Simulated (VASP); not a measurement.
# Ta2O5 (P2/m) in VASP: single point with r2SCAN

Aim: the single point of Ta2O5 with r2SCAN.

Everything below comes from runs of VASP 6.6.1. Logs are shortened: lines on timing, memory, paths and dates and some standing lists are left out, and cuts for length are marked.

## 1. The cell of the first run

Symmetry: P2/m, No. 10, monoclinic system. Conventional cell: a = 3.668 Å, b = 3.857 Å, c = 6.461 Å, α = 90.00°, β = 94.30°, γ = 90.00°. Within 2.6 Å of Ta (site symmetry 2/m) lie 6 O at 1.93 to 2.24 Å. Within 2.4 Å of Ta (site symmetry 2/m) lie 6 O at 1.83 to 2.07 Å. Within 2.6 Å of O (site symmetry 2/m) lie 2 Ta at 1.93 Å. Within 2.7 Å of O (site symmetry m) lie 3 Ta at 2.07 to 2.24 Å and 2 O at 2.32 to 2.66 Å. Within 2.7 Å of O (site symmetry 2/m) lie 2 Ta at 1.93 Å and 4 O at 2.66 Å. Within 2.4 Å of O (site symmetry 2/m) lie 2 Ta at 1.83 Å.

## 2. Single point, r2SCAN (strain -0.0750 x Voigt [0, 0, 0, 0, 1, 0])

Contents of POSCAR:

```
Ta2O5
1.0
    3.6656528721      0.0000000000     -0.1374619827
    0.0000000000      3.8573466781      0.0000000000
   -0.2421070399      0.0000000000      6.4561877307
Ta O
2 5
Direct
    0.5000000000      0.0000000000      0.5000000000
    0.0000000000      0.0000000000      0.0000000000
    0.5000000000      0.5000000000      0.5000000000
    0.0000000000      0.0000000000      0.6796671575
    0.0000000000      0.5000000000      0.0000000000
    0.5000000000      0.0000000000      0.0000000000
    0.0000000000      0.0000000000      0.3203328425
```

Contents of INCAR.step1:

```
SYSTEM = Ta2O5
PREC = Accurate
ENCUT = 770
ISMEAR = 0
SIGMA = 0.05
LREAL = .False.
LASPH = .True.
NELM = 120
NBANDS = 37
GGA = PE
ALGO = Normal
EDIFF = 1E-5
LWAVE = .True.
LCHARG = .False.
GGA_COMPAT = .False.
```

Contents of INCAR.step2:

```
SYSTEM = Ta2O5
PREC = Accurate
ENCUT = 770
EDIFF = 1E-6
ISMEAR = 0
SIGMA = 0.05
LREAL = .False.
LASPH = .True.
NELM = 120
ALGO = Normal
ISIF = 2
LWAVE = .False.
LCHARG = .False.
METAGGA = R2SCAN
LMIXTAU = .True.
NBANDS = 37
ISTART = 1
GGA_COMPAT = .False.
```

Contents of KPOINTS:

```
Automatic mesh
0
Gamma
  8 8 4
  0 0 0
```

Potentials or basis: VASP PAW PBE potentials, release 64 (Ta_sv_GW, O).

Started as:

```
> cat potpaw_PBE.64/Ta_sv_GW/POTCAR potpaw_PBE.64/O/POTCAR > POTCAR
> cp INCAR.step1 INCAR
> mpirun -np 1 vasp_std > vasp.out
> cp INCAR.step2 INCAR
> mpirun -np 1 vasp_std > vasp.out
```

OUTCAR:

```text
SYSTEM = Ta2O5
   PREC = Accurate
   ENCUT = 770
   EDIFF = 1E-6
   ISMEAR = 0
   LREAL = .False.
   LASPH = .True.
   NELM = 120
   ISIF = 2
   METAGGA = R2SCAN
   ISTART = 1

 ion  position               nearest neighbor table
   1  0.500  0.000  0.500-   3 1.93   3 1.93   4 2.10   7 2.10   4 2.24   7 2.24
   2  0.000  0.000  0.000-   6 1.83   6 1.83   5 1.93   5 1.93   4 2.07   7 2.07
   3  0.500  0.500  0.500-   1 1.93   1 1.93
   4  0.000  0.000  0.680-   2 2.07   1 2.10   1 2.24
   5  0.000  0.500  0.000-   2 1.93   2 1.93
   6  0.500  0.000  0.000-   2 1.83   2 1.83
   7  0.000  0.000  0.320-   2 2.07   1 2.10   1 2.24

  LATTYP: Found a simple monoclinic cell.
 ALAT       =     3.6682293788
 B/A-ratio  =     1.0515554726
 C/A-ratio  =     1.7612654433
 COS(beta)  =    -0.0748946794

  Lattice vectors:

 A1 = (   3.6656528721,   0.0000000000,  -0.1374619827)
 A2 = (   0.0000000000,   3.8573466781,   0.0000000000)
 A3 = (  -0.2421070399,   0.0000000000,   6.4561877307)

Analysis of symmetry for initial positions (statically):
=====================================================================
 Subroutine PRICEL returns:
 Original cell was already a primitive cell.

 Routine SETGRP: Setting up the symmetry group for a
 simple monoclinic supercell.

 Subroutine GETGRP returns: Found  4 space group operations
 (whereof  4 operations were pure point group operations)
 out of a pool of  4 trial point group operations.

The static configuration has the point symmetry C_2h.

Analysis of symmetry for dynamics (positions and initial velocities):
=====================================================================
 Subroutine PRICEL returns:
 Original cell was already a primitive cell.

 Routine SETGRP: Setting up the symmetry group for a
 simple monoclinic supercell.

 Subroutine GETGRP returns: Found  4 space group operations
 (whereof  4 operations were pure point group operations)
 out of a pool of  4 trial point group operations.

The dynamic configuration has the point symmetry C_2h.

 Subroutine INISYM returns: Found  4 space group operations
 (whereof  4 operations are pure point group operations),
 and found     1 'primitive' translations

----------------------------------------------------------------------------------------

                                     Primitive cell

  volume of cell :      91.1601

  direct lattice vectors                    reciprocal lattice vectors
     3.665652872  0.000000000 -0.137461983     0.273186869  0.000000000  0.010244508
     0.000000000  3.857346678  0.000000000     0.000000000  0.259245560  0.000000000
    -0.242107040  0.000000000  6.456187731     0.005816561  0.000000000  0.155108289

  length of vectors
     3.668229379  3.857346678  6.460725643     0.273378886  0.259245560  0.155217311

  position of ions in fractional coordinates (direct lattice)
     0.500000000  0.000000000  0.500000000
     0.000000000  0.000000000  0.000000000
     0.500000000  0.500000000  0.500000000
     0.000000000  0.000000000  0.679667157
     0.000000000  0.500000000  0.000000000
     0.500000000  0.000000000  0.000000000
     0.000000000  0.000000000  0.320332843

  ion indices of the primitive-cell ions
   primitive index   ion index
                 1           1
                 2           2
                 3           3
                 4           4
                 5           5
                 6           6
                 7           7

----------------------------------------------------------------------------------------

 KPOINTS: Automatic mesh

Automatic generation of k-mesh.
 Grid dimensions read from file:
 generate k-points for:    8    8    4

 Generating k-lattice:

  Cartesian coordinates                     Fractional coordinates (reciprocal lattice)
     0.034148359  0.000000000  0.001280563     0.125000000  0.000000000  0.000000000
     0.000000000  0.032405695  0.000000000     0.000000000  0.125000000  0.000000000
     0.001454140  0.000000000  0.038777072     0.000000000  0.000000000  0.250000000

  Length of vectors
     0.034172361  0.032405695  0.038804328

  Shift w.r.t. Gamma in fractional coordinates (k-lattice)
     0.000000000  0.000000000  0.000000000

 Subroutine IBZKPT returns following result:
 ===========================================

 Found     90 irreducible k-points:

 Following reciprocal coordinates:
            Coordinates               Weight
  0.000000  0.000000  0.000000      1.000000
  0.125000  0.000000 -0.000000      2.000000
  0.250000  0.000000 -0.000000      2.000000
  0.375000  0.000000 -0.000000      2.000000
  0.500000  0.000000 -0.000000      1.000000
  0.000000  0.125000  0.000000      2.000000
[... 16 lines left out ...]
  0.250000  0.500000 -0.000000      2.000000
  0.375000  0.500000 -0.000000      2.000000
 [... further k-points ...]
   k-points           NKPTS =     90   k-points in BZ     NKDIM =     90   number of bands    NBANDS=     37
   number of dos      NEDOS =    301   number of ions     NIONS =      7
   total plane-waves  NPLWV =  77760
   dimension x,y,z NGX =    36 NGY =   36 NGZ =   60
   dimension x,y,z NGXF=    72 NGYF=   72 NGZF=  120
   ions per type =               2   5
   NGX,Y,Z   is equivalent  to a cutoff of  16.32, 15.52, 15.44 a.u.
   NGXF,Y,Z  is equivalent  to a cutoff of  32.63, 31.03, 30.88 a.u.
 SYSTEM =  Ta2O5
   PREC   = accura    normal or accurate (medium, high low for compatibility)
   ISTART =      1    job   : 0-new  1-cont  2-samecut
   ICHARG =      0    charge: 1-file 2-atom 10-const
   ISPIN  =      1    spin polarized calculation?
   LNONCOLLINEAR =      F non collinear calculations
   LSORBIT =      F    spin-orbit coupling
   LASPH  =      T    aspherical Exc in radial PAW
   ENCUT  =  770.0 eV  56.59 Ry    7.52 a.u.   8.30  8.73 14.62*2*pi/ulx,y,z
   NELM   =    120;   NELMIN=  2; NELMDL=  0     # of ELM steps
   EDIFF  = 0.1E-05   stopping-criterion for ELM
   LREAL  =      F    real-space projection
   EDIFFG = 0.1E-04   stopping-criterion for IOM
   NSW    =      0    number of steps for IOM
   IBRION =     -1    ionic relax: 0-MD 1-quasi-New 2-CG
   NFREE  =      0    steps in history (QN), initial steepest desc. (CG)
   ISIF   =      2    stress and relaxation
   ISYM   =      2    0-nonsym 1-usesym 2-fastsym
   POTIM  = 0.5000    time-step for ionic-motion
   TEBEG  =    0.0;   TEEND  =   0.0 temperature during run
   PSTRESS=    0.0 pullay stress
   NELECT =      56.0000    total number of electrons
   NUPDOWN=      -1.0000    fix difference up-down
   EMIN   =  10.00;   EMAX   =-10.00  energy-range for DOS
   EFERMI =   0.00;   METHOD = LEGACY
   ISMEAR =     0;   SIGMA  =   0.05  broadening in eV -4-tet -1-fermi 0-gaus
   EFERMI_NEDOS =   21; number of points for ismear=-14 and -15
   IALGO  =     38    algorithm
   IMIX   =      4    mixing-type and parameters
     AMIX     =   0.40;   BMIX     =  1.00
     AMIX_MAG =   1.60;   BMIX_MAG =  1.00
  volume/ion in A,a.u.               =      13.02        87.88
  Fermi-wavevector in a.u.,A,eV,Ry     =   1.391669  2.629872 26.350969  1.936742
  Thomas-Fermi vector in A             =   2.515485
   LORBIT       =      0    0 simple, 1 ext, 2 COOP (PROOUT), +10 PAW based schemes
   METAGGA = R2SCAN    functional components
   LHFCALC =     F    Hartree Fock is set to
   AEXX    =    0.0000 exact exchange contribution
   IVDW    =     0    specifies the selected vdW correction
   LEPSILON=     F    determine dielectric tensor
   LRPA    =     F    only Hartree local field effects (RPA)
 non-spin polarized calculation
 Gauss-broadening in eV      SIGMA  =   0.05
  energy-cutoff  :      770.00
  volume of cell :       91.16
 maximum number of plane-waves:      4443
 NGX is ok and might be reduce to    36
   NGX = 17   NGY = 17   NGZ = 29

 number of electron      56.0000002 magnetization

 Free energy of the ion-electron system (eV)
  ---------------------------------------------------
  ext. energy  EPLUGINS =         0.00000000
  ---------------------------------------------------
  free energy    TOTEN  =      -151.43163522 eV

  energy without entropy =     -151.43163522  energy(sigma->0) =     -151.43163522

 E-fermi :   4.3226     XC(G=0): -11.2588

 val. band max:        4.0098159284   @ k =   0.5000   0.5000   0.5000
 cond. band min:       4.6673376887   @ k =   0.5000   0.0000  -0.0000
 fundamental gap:      0.6575217603
 Fermi energy:         4.3226192082

 k-point     1 :       0.0000    0.0000    0.0000
  band No.  band energies     occupation
      1     -68.0976      2.00000
      2     -65.5359      2.00000
      3     -33.8567      2.00000
      4     -33.5680      2.00000
      5     -33.4447      2.00000
      6     -31.5485      2.00000
[... 29 lines left out ...]
     36      10.5449      0.00000
     37      11.1032      0.00000

 k-point     2 :       0.1250    0.0000   -0.0000
  band No.  band energies     occupation
      1     -68.0973      2.00000
      2     -65.5355      2.00000
      3     -33.8538      2.00000
      4     -33.5673      2.00000
      5     -33.4616      2.00000
      6     -31.5903      2.00000
[... 29 lines left out ...]
     36      10.5399      0.00000
     37      10.7710      0.00000

 k-point     3 :       0.2500    0.0000   -0.0000
  band No.  band energies     occupation
      1     -68.0966      2.00000
      2     -65.5345      2.00000
      3     -33.8468      2.00000
      4     -33.5656      2.00000
      5     -33.5021      2.00000
      6     -31.6913      2.00000
[... 29 lines left out ...]
     36      10.2117      0.00000
     37      11.0853      0.00000
[... 761 lines left out ...]
 k-point    23 :       0.2500    0.5000   -0.0000
  band No.  band energies     occupation
      1     -68.0956      2.00000
      2     -65.5333      2.00000
      3     -33.8418      2.00000
      4     -33.6998      2.00000
      5     -33.4970      2.00000
      6     -31.6856      2.00000
[... 29 lines left out ...]
     36      11.3920      0.00000
     37      13.1062      0.00000

 k-point    24 :       0.3750    0.5000   -0.0000
  band No.  band energies     occupation
      1     -68.0949      2.00000
      2     -65.5323      2.00000
      3     -33.8350      2.00000
      4     -33.6978      2.00000
      5     -33.5368      2.00000
      6     -31.7843      2.00000
[... 29 lines left out ...]
     36      12.2598      0.00000
     37      13.2697      0.00000

 [... further k-points ...]

------------------------ aborting loop because EDIFF is reached ----------------------------------------

  FORCE on cell =-STRESS in cart. coord.  units (eV):
  Direction    XX          YY          ZZ          XY          YZ          ZX
  --------------------------------------------------------------------------------------
  -------------------------------------------------------------------------------------
  Total        0.8884489      0.2867283      0.4070947      0.0000000      0.0000000      2.8642392
  in kB       15.6148586      5.0393690      7.1548581      0.0000000      0.0000000     50.3401915
  external PRESSURE =       9.2696952 kB  Pullay stress =       0.0000000 kB

 VOLUME and BASIS-vectors are now :
 -----------------------------------------------------------------------------
  energy-cutoff  :      770.00
  volume of cell :       91.16
      direct lattice vectors                 reciprocal lattice vectors
     3.665652872  0.000000000 -0.137461983     0.273186869  0.000000000  0.010244508
     0.000000000  3.857346678  0.000000000     0.000000000  0.259245560  0.000000000
    -0.242107040  0.000000000  6.456187731     0.005816561  0.000000000  0.155108289

 POSITION                                       TOTAL-FORCE (eV/Angst)
 -----------------------------------------------------------------------------------
      1.71177      0.00000      3.15936        -0.000000     -0.000000      0.000000
      0.00000      0.00000      0.00000        -0.000000     -0.000000      0.000000
      1.71177      1.92867      3.15936        -0.000000     -0.000000      0.000000
     -0.16455      0.00000      4.38806        -0.350652     -0.000000      0.029218
      0.00000      1.92867      0.00000        -0.000000     -0.000000      0.000000
      1.83283      0.00000     -0.06873        -0.000000     -0.000000      0.000000
     -0.07755      0.00000      2.06813         0.350652      0.000000     -0.029218
 -----------------------------------------------------------------------------------
    total drift:                               -0.000000     -0.000000      0.000000

  FREE ENERGIE OF THE ION-ELECTRON SYSTEM (eV)
  ---------------------------------------------------
  free  energy   TOTEN  =      -151.4316352247 eV

  energy  without entropy=     -151.4316352247  energy(sigma->0) =     -151.43163522
```

Wall time 14 min (1 thread of Intel Xeon 6975P-C (Granite Rapids), shared host); peak memory 0.61 GiB.

What came out:

```yaml
Free_energy: -151.4316 eV
Pressure: 0.9 GPa
Largest_force: 0.352 eV/Å
Band_gap_on_the_k_mesh: 0.66 eV (least direct gap 1.00 eV)
```

Forces on the atoms (eV/Å):
```
Ta   0.000  0.000  0.000
Ta   0.000  0.000  0.000
O    0.000  0.000  0.000
O   -0.351  0.000  0.029
O    0.000  0.000  0.000
O    0.000  0.000  0.000
O    0.351  0.000 -0.029
```

Stress tensor (GPa, compression positive):
```
1.56 0.00 5.03
0.00 0.50 0.00
5.03 0.00 0.72
```

Caveat: the cell differs from its parent crystal (strain -0.0750 x Voigt [0, 0, 0, 0, 1, 0]); the PAW data sets were made with another functional, which shifts forces and pressure a little; spin-orbit coupling is left out, which moves the levels of the heavy elements.
